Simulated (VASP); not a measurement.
## AgClO4 with r2SCAN + rVV10: from relaxation to properties

What structure and properties does r2SCAN + rVV10 give AgClO4, and how near are they to the measured ones? The steps: relaxing cell and atoms (r2SCAN + rVV10), second relaxation, density, ELF and potential (r2SCAN + rVV10), bands along the symmetry lines (r2SCAN + rVV10), total and projected DOS (r2SCAN + rVV10), volume scan with r2SCAN + rVV10, fit for r2SCAN + rVV10, independent-particle dielectric function (r2SCAN + rVV10) and vibrations at Γ (r2SCAN + rVV10). The start is a cell from a database of measured crystal structures.

Method: r2SCAN with rVV10; plane waves and PAW (Ag, Cl, O), in VASP 6.6.1.

**What experiment says.**

For AgClO4, tetragonal (powder in neon pressure medium, 300 K), “Pressure-induced phase transitions in AgClO4” (2012, arxiv:1204.4335) gives, by high-pressure X-ray diffraction, equation of state fit: bulk modulus (B0 from third-order Birch-Murnaghan fit) 29 ± 4 GPa [equation-of-state fit over a narrow pressure range (below 5.1 GPa)].

## (1) The structure

Before any relaxation, the start is as follows. It takes space group I-42m (No. 121, tetragonal). The conventional cell has a = 4.976 Å, b = 4.976 Å, c = 6.746 Å, α = 90.00°, β = 90.00°, γ = 90.00°. Nearest to Ag lie 8 O at 2.50 to 2.78 Å. Nearest to Cl lie 4 O at 1.44 Å. Nearest to O lie 1 Cl at 1.44 Å and 2 Ag at 2.50 to 2.78 Å. Farther neighbours and most contacts between anions are not listed.

## (2) Relaxing cell and atoms (r2SCAN + rVV10)

The start need not lie at this functional's minimum. ISIF = 3 frees volume, shape and positions, and EDIFFG sets the threshold on forces and stress at which the search stops. r2SCAN adds the kinetic-energy density, costs more than a GGA and is run with LASPH. LUSE_VDW switches on a nonlocal correlation term for dispersion.

INCAR

```
SYSTEM = AgClO4
PREC = Accurate
ENCUT = 520
EDIFF = 1E-06
NELM = 100
ISMEAR = 0
SIGMA = 0.05
LREAL = .FALSE.
ALGO = Normal
METAGGA = R2SCAN
LUSE_VDW = .TRUE.
IVDW_NL = 2
BPARAM = 11.95
CPARAM = 0.0093
LASPH = .TRUE.
NBANDS = 27
LORBIT = 11
LWAVE = .FALSE.
LCHARG = .FALSE.
KPAR = 4
IBRION = 2
NSW = 60
ISIF = 3
EDIFFG = -0.01
```

POSCAR

```
AgClO4
1.0
   -2.4880000000      2.4880000000      3.3730000000
    2.4880000000     -2.4880000000      3.3730000000
    2.4880000000      2.4880000000     -3.3730000000
Ag Cl O
1 1 4
Direct
    0.5000000000      0.5000000000      0.0000000000
    0.0000000000      0.0000000000      0.0000000000
    0.2912000000      0.2912000000      0.3306000000
    0.7088000000      0.0394000000      0.0000000000
    0.9606000000      0.9606000000      0.6694000000
    0.0394000000      0.7088000000      0.0000000000
```

KPOINTS

```
Automatic mesh
0
Gamma
6 6 6
0 0 0
```

Potentials, in the order of the species: Ag, Cl and O (PBE family, release 64).

Launch:

```
$ mpirun -np 4 vasp_std
```

Output:

```text
[banner, memory and clock lines left out]
running    4 mpi-ranks, on    1 nodes
 distrk:  each k-point on    1 cores,    4 groups
 distr:  one band on    1 cores,    1 groups

 POSCAR found type information on POSCAR AgClO
 POSCAR found :  3 types and       6 ions
|                                                                             |
|               ----> ADVICE to this user running VASP <----                  |
|                                                                             |
|     You have switched on vdW-DFT.                                           |
|     This routine was written and supplied by Jiri Klimes. We recommend      |
|     that you carefully read and cite the following publications:            |
|       J. Klimes, D.R. Bowler, A. Michelides                                 |
|          J. Phys.: Cond Matt. 22 022201 (2010)                              |
|       J. Klimes, D.R. Bowler, A. Michelides                                 |
|          Phys. Rev. B. 83, 195131 (2011)                                    |
|     and references therein.                                                 |
|                                                                             |

|                                                                             |
|               ----> ADVICE to this user running VASP <----                  |
|                                                                             |
|     You enforced a specific xc type in the INCAR file but a different       |
|     [... a line on the potential file left out ...]
|     I HOPE YOU KNOW WHAT YOU ARE DOING!                                     |
|                                                                             |

 LDA part: xc-table for (None), standard interpolation
 POSCAR, INCAR and KPOINTS ok, starting setup
 FFT: planning ... GRIDC
 FFT: planning ... GRID_SOFT
 FFT: planning ... GRID
 WAVECAR not read
 entering main loop
       N       E                     dE             d eps       ncg     rms          rms(c)
Total rVV10 correction in eV:      1.2735435    45.5845151
Total rVV10 correction in eV:      1.2735435    45.5845151
Total rVV10 correction in eV:      1.2735435    45.5845151
Total rVV10 correction in eV:      1.2735435    45.5845151
DAV:   1     0.278828991778E+03    0.27883E+03   -0.23107E+04  1620   0.149E+03
DAV:   2    -0.500915993016E+02   -0.32892E+03   -0.32169E+03  1936   0.347E+02
DAV:   3    -0.695929353985E+02   -0.19501E+02   -0.19384E+02  2036   0.936E+01
DAV:   4    -0.698197083889E+02   -0.22677E+00   -0.22575E+00  2200   0.996E+00
DAV:   5    -0.698235858600E+02   -0.38775E-02   -0.38734E-02  2050   0.121E+00    0.463E+01
Total rVV10 correction in eV:      1.3145921    45.5845151
Total rVV10 correction in eV:      1.3145921    45.5845151
Total rVV10 correction in eV:      1.3145921    45.5845151
Total rVV10 correction in eV:      1.3145921    45.5845151
DAV:   6    -0.496592759964E+02    0.20164E+02   -0.16821E+01  2048   0.300E+01    0.241E+01
Total rVV10 correction in eV:      1.3437963    45.5845153
Total rVV10 correction in eV:      1.3437963    45.5845153
Total rVV10 correction in eV:      1.3437963    45.5845153
Total rVV10 correction in eV:      1.3437963    45.5845153
DAV:   7    -0.499922817832E+02   -0.33301E+00   -0.32589E+00  1853   0.125E+01    0.174E+01
Total rVV10 correction in eV:      1.3516682    45.5845153
Total rVV10 correction in eV:      1.3516682    45.5845153
Total rVV10 correction in eV:      1.3516682    45.5845153
Total rVV10 correction in eV:      1.3516682    45.5845153
DAV:   8    -0.500088299092E+02   -0.16548E-01   -0.65108E-02  2095   0.236E+00    0.793E+00
Total rVV10 correction in eV:      1.3573426    45.5845153
Total rVV10 correction in eV:      1.3573426    45.5845153
Total rVV10 correction in eV:      1.3573426    45.5845153
Total rVV10 correction in eV:      1.3573426    45.5845153
DAV:   9    -0.500134493378E+02   -0.46194E-02   -0.29637E-02  1723   0.144E+00    0.122E+00
Total rVV10 correction in eV:      1.3584255    45.5845152
Total rVV10 correction in eV:      1.3584255    45.5845152
Total rVV10 correction in eV:      1.3584255    45.5845152
Total rVV10 correction in eV:      1.3584255    45.5845152
DAV:  10    -0.500142490578E+02   -0.79972E-03   -0.24812E-03  2015   0.362E-01    0.296E-01
Total rVV10 correction in eV:      1.3589054    45.5845152
Total rVV10 correction in eV:      1.3589054    45.5845152
Total rVV10 correction in eV:      1.3589054    45.5845152
Total rVV10 correction in eV:      1.3589054    45.5845152
DAV:  11    -0.500143384696E+02   -0.89412E-04   -0.52213E-04  2117   0.268E-01    0.134E-01
Total rVV10 correction in eV:      1.3588592    45.5845152
Total rVV10 correction in eV:      1.3588592    45.5845152
Total rVV10 correction in eV:      1.3588592    45.5845152
Total rVV10 correction in eV:      1.3588592    45.5845152
DAV:  12    -0.500143326608E+02    0.58088E-05   -0.47930E-05  2014   0.609E-02    0.307E-02
Total rVV10 correction in eV:      1.3588754    45.5845152
Total rVV10 correction in eV:      1.3588754    45.5845152
Total rVV10 correction in eV:      1.3588754    45.5845152
Total rVV10 correction in eV:      1.3588754    45.5845152
DAV:  13    -0.500143322197E+02    0.44103E-06   -0.13886E-05  2016   0.315E-02    0.932E-03
Total rVV10 correction in eV:      1.3588715    45.5845152
Total rVV10 correction in eV:      1.3588715    45.5845152
Total rVV10 correction in eV:      1.3588715    45.5845152
Total rVV10 correction in eV:      1.3588715    45.5845152
DAV:  14    -0.500143326544E+02   -0.43468E-06   -0.16230E-06  1085   0.150E-02
Total rVV10 correction in eV:      1.3588749    45.5845152
Total rVV10 correction in eV:      1.3588749    45.5845152
Total rVV10 correction in eV:      1.3588749    45.5845152
Total rVV10 correction in eV:      1.3588749    45.5845152
Total rVV10 correction in eV:      1.3588778    45.5845152
Total rVV10 correction in eV:      1.3588778    45.5845152
Total rVV10 correction in eV:      1.3588778    45.5845152
Total rVV10 correction in eV:      1.3588778    45.5845152
   1 F= -.50014333E+02 E0= -.50014333E+02  d E =-.500143E+02
 curvature:   0.00 expect dE= 0.000E+00 dE for cont linesearch  0.000E+00
 trial: gam= 0.00000 g(F)=  0.801E-01 g(S)=  0.461E-03 ort = 0.000E+00 (trialstep = 0.100E+01)
 search vector abs. value=  0.805E-01
 bond charge predicted
       N       E                     dE             d eps       ncg     rms          rms(c)
Total rVV10 correction in eV:      1.3537068    45.5845152
Total rVV10 correction in eV:      1.3537068    45.5845152
Total rVV10 correction in eV:      1.3537068    45.5845152
Total rVV10 correction in eV:      1.3537068    45.5845152
DAV:   1    -0.499824161879E+02    0.31916E-01   -0.20700E+01  1620   0.323E+01    0.380E+00
Total rVV10 correction in eV:      1.3514058    45.5845154
Total rVV10 correction in eV:      1.3514058    45.5845154
Total rVV10 correction in eV:      1.3514058    45.5845154
Total rVV10 correction in eV:      1.3514058    45.5845154
DAV:   2    -0.500025597205E+02   -0.20144E-01   -0.57204E-01  2143   0.546E+00    0.329E+00
Total rVV10 correction in eV:      1.3510834    45.5845154
Total rVV10 correction in eV:      1.3510834    45.5845154
Total rVV10 correction in eV:      1.3510834    45.5845154
Total rVV10 correction in eV:      1.3510834    45.5845154
DAV:   3    -0.499990681839E+02    0.34915E-02   -0.11242E-02  2122   0.912E-01    0.189E+00
Total rVV10 correction in eV:      1.3506983    45.5845154
Total rVV10 correction in eV:      1.3506983    45.5845154
Total rVV10 correction in eV:      1.3506983    45.5845154
Total rVV10 correction in eV:      1.3506983    45.5845154
DAV:   4    -0.499995317061E+02   -0.46352E-03   -0.65395E-03  2032   0.635E-01    0.200E-01
Total rVV10 correction in eV:      1.3503659    45.5845154
Total rVV10 correction in eV:      1.3503659    45.5845154
Total rVV10 correction in eV:      1.3503659    45.5845154
Total rVV10 correction in eV:      1.3503659    45.5845154
DAV:   5    -0.499994693095E+02    0.62397E-04   -0.15559E-03  1858   0.303E-01    0.208E-01
Total rVV10 correction in eV:      1.3503892    45.5845154
Total rVV10 correction in eV:      1.3503892    45.5845154
Total rVV10 correction in eV:      1.3503892    45.5845154
Total rVV10 correction in eV:      1.3503892    45.5845154
DAV:   6    -0.499994752632E+02   -0.59537E-05   -0.10932E-04  1978   0.672E-02    0.104E-01
Total rVV10 correction in eV:      1.3504353    45.5845154
Total rVV10 correction in eV:      1.3504353    45.5845154
Total rVV10 correction in eV:      1.3504353    45.5845154
Total rVV10 correction in eV:      1.3504353    45.5845154
DAV:   7    -0.499994697521E+02    0.55111E-05   -0.29333E-05  1913   0.434E-02    0.485E-02
Total rVV10 correction in eV:      1.3504250    45.5845154
Total rVV10 correction in eV:      1.3504250    45.5845154
Total rVV10 correction in eV:      1.3504250    45.5845154
Total rVV10 correction in eV:      1.3504250    45.5845154
DAV:   8    -0.499994723364E+02   -0.25843E-05   -0.37743E-06  1693   0.150E-02    0.199E-02
Total rVV10 correction in eV:      1.3504084    45.5845154
Total rVV10 correction in eV:      1.3504084    45.5845154
Total rVV10 correction in eV:      1.3504084    45.5845154
Total rVV10 correction in eV:      1.3504084    45.5845154
DAV:   9    -0.499994721871E+02    0.14933E-06   -0.12410E-06   864   0.830E-03
Total rVV10 correction in eV:      1.3504031    45.5845154
Total rVV10 correction in eV:      1.3504031    45.5845154
Total rVV10 correction in eV:      1.3504031    45.5845154
Total rVV10 correction in eV:      1.3504031    45.5845154
Total rVV10 correction in eV:      1.3504068    45.5845154
Total rVV10 correction in eV:      1.3504068    45.5845154
Total rVV10 correction in eV:      1.3504068    45.5845154
Total rVV10 correction in eV:      1.3504068    45.5845154
   2 F= -.49999472E+02 E0= -.49999472E+02  d E =0.148605E-01
[... from here on, the cycles between the ionic steps are left out ...]
   3 F= -.50030550E+02 E0= -.50030550E+02  d E =-.162171E-01
   4 F= -.50048308E+02 E0= -.50048308E+02  d E =-.177582E-01
   5 F= -.50055792E+02 E0= -.50055792E+02  d E =-.252421E-01
   6 F= -.50055867E+02 E0= -.50055867E+02  d E =-.253172E-01
   7 F= -.50057298E+02 E0= -.50057298E+02  d E =-.143113E-02
   8 F= -.50057299E+02 E0= -.50057299E+02  d E =-.143202E-02
   9 F= -.50057030E+02 E0= -.50057030E+02  d E =0.268633E-03
 trial-energy change:    0.000269  1 .order    0.000262   -0.000422    0.000947
 step:   0.3313(harm=  0.3376)  dis= 0.00041  next Energy=   -50.057363 (dE=-0.636E-04)
 bond charge predicted
       N       E                     dE             d eps       ncg     rms          rms(c)
Total rVV10 correction in eV:      1.3220351    45.5845155
Total rVV10 correction in eV:      1.3220351    45.5845155
Total rVV10 correction in eV:      1.3220351    45.5845155
Total rVV10 correction in eV:      1.3220351    45.5845155
DAV:   1    -0.500576727035E+02   -0.64322E-03   -0.51737E-02  1652   0.173E+00    0.297E-01
Total rVV10 correction in eV:      1.3225457    45.5845155
Total rVV10 correction in eV:      1.3225457    45.5845155
Total rVV10 correction in eV:      1.3225457    45.5845155
Total rVV10 correction in eV:      1.3225457    45.5845155
DAV:   2    -0.500573991076E+02    0.27360E-03   -0.19711E-03  2144   0.351E-01    0.142E-01
Total rVV10 correction in eV:      1.3227325    45.5845155
Total rVV10 correction in eV:      1.3227325    45.5845155
Total rVV10 correction in eV:      1.3227325    45.5845155
Total rVV10 correction in eV:      1.3227325    45.5845155
DAV:   3    -0.500573647016E+02    0.34406E-04   -0.15971E-04  1815   0.892E-02    0.615E-02
Total rVV10 correction in eV:      1.3227253    45.5845155
Total rVV10 correction in eV:      1.3227253    45.5845155
Total rVV10 correction in eV:      1.3227253    45.5845155
Total rVV10 correction in eV:      1.3227253    45.5845155
DAV:   4    -0.500573612198E+02    0.34818E-05   -0.10725E-05  1922   0.271E-02    0.107E-02
Total rVV10 correction in eV:      1.3227229    45.5845155
Total rVV10 correction in eV:      1.3227229    45.5845155
Total rVV10 correction in eV:      1.3227229    45.5845155
Total rVV10 correction in eV:      1.3227229    45.5845155
DAV:   5    -0.500573608357E+02    0.38411E-06   -0.54693E-07  1022   0.619E-03
Total rVV10 correction in eV:      1.3227123    45.5845155
Total rVV10 correction in eV:      1.3227123    45.5845155
Total rVV10 correction in eV:      1.3227123    45.5845155
Total rVV10 correction in eV:      1.3227123    45.5845155
Total rVV10 correction in eV:      1.3227175    45.5845155
Total rVV10 correction in eV:      1.3227175    45.5845155
Total rVV10 correction in eV:      1.3227175    45.5845155
Total rVV10 correction in eV:      1.3227175    45.5845155
  10 F= -.50057361E+02 E0= -.50057361E+02  d E =-.618987E-04
 curvature:  -0.19 expect dE=-0.235E-05 dE for cont linesearch -0.110E-08
 trial: gam= 0.02806 g(F)=  0.573E-05 g(S)=  0.652E-05 ort = 0.159E-05 (trialstep = 0.942E+00)
 search vector abs. value=  0.127E-04
 reached required accuracy - stopping structural energy minimisation
```

Elapsed: 17 min, on 4 MPI ranks of AMD EPYC 7R43, shared host; peak memory 1.6 GiB; 67 min of CPU time.

The logs omit lines about the potential files and the build; timing stands in the text.

(Part 1 of 9 ends here.)

[Lines on the potential files, build, host, timing and source positions are cut from VASP's logs without a mark.]

[Logs are printed without paths, hosts, clocks, repeated set-up lines and the standing remarks that a program may print on its own settings, such as how far it seeks lower states.]

[Hosts, paths, dates, database ids (printed as entryN), source tags and the programs' standing remarks are cut or masked in the printed files.]

[A measured line is paired with the nearest computed mode of its activity, which favours agreement.]

[In band tables of VASP the shares of atoms and orbitals are scaled to a sum of 1 inside the atoms' spheres.]
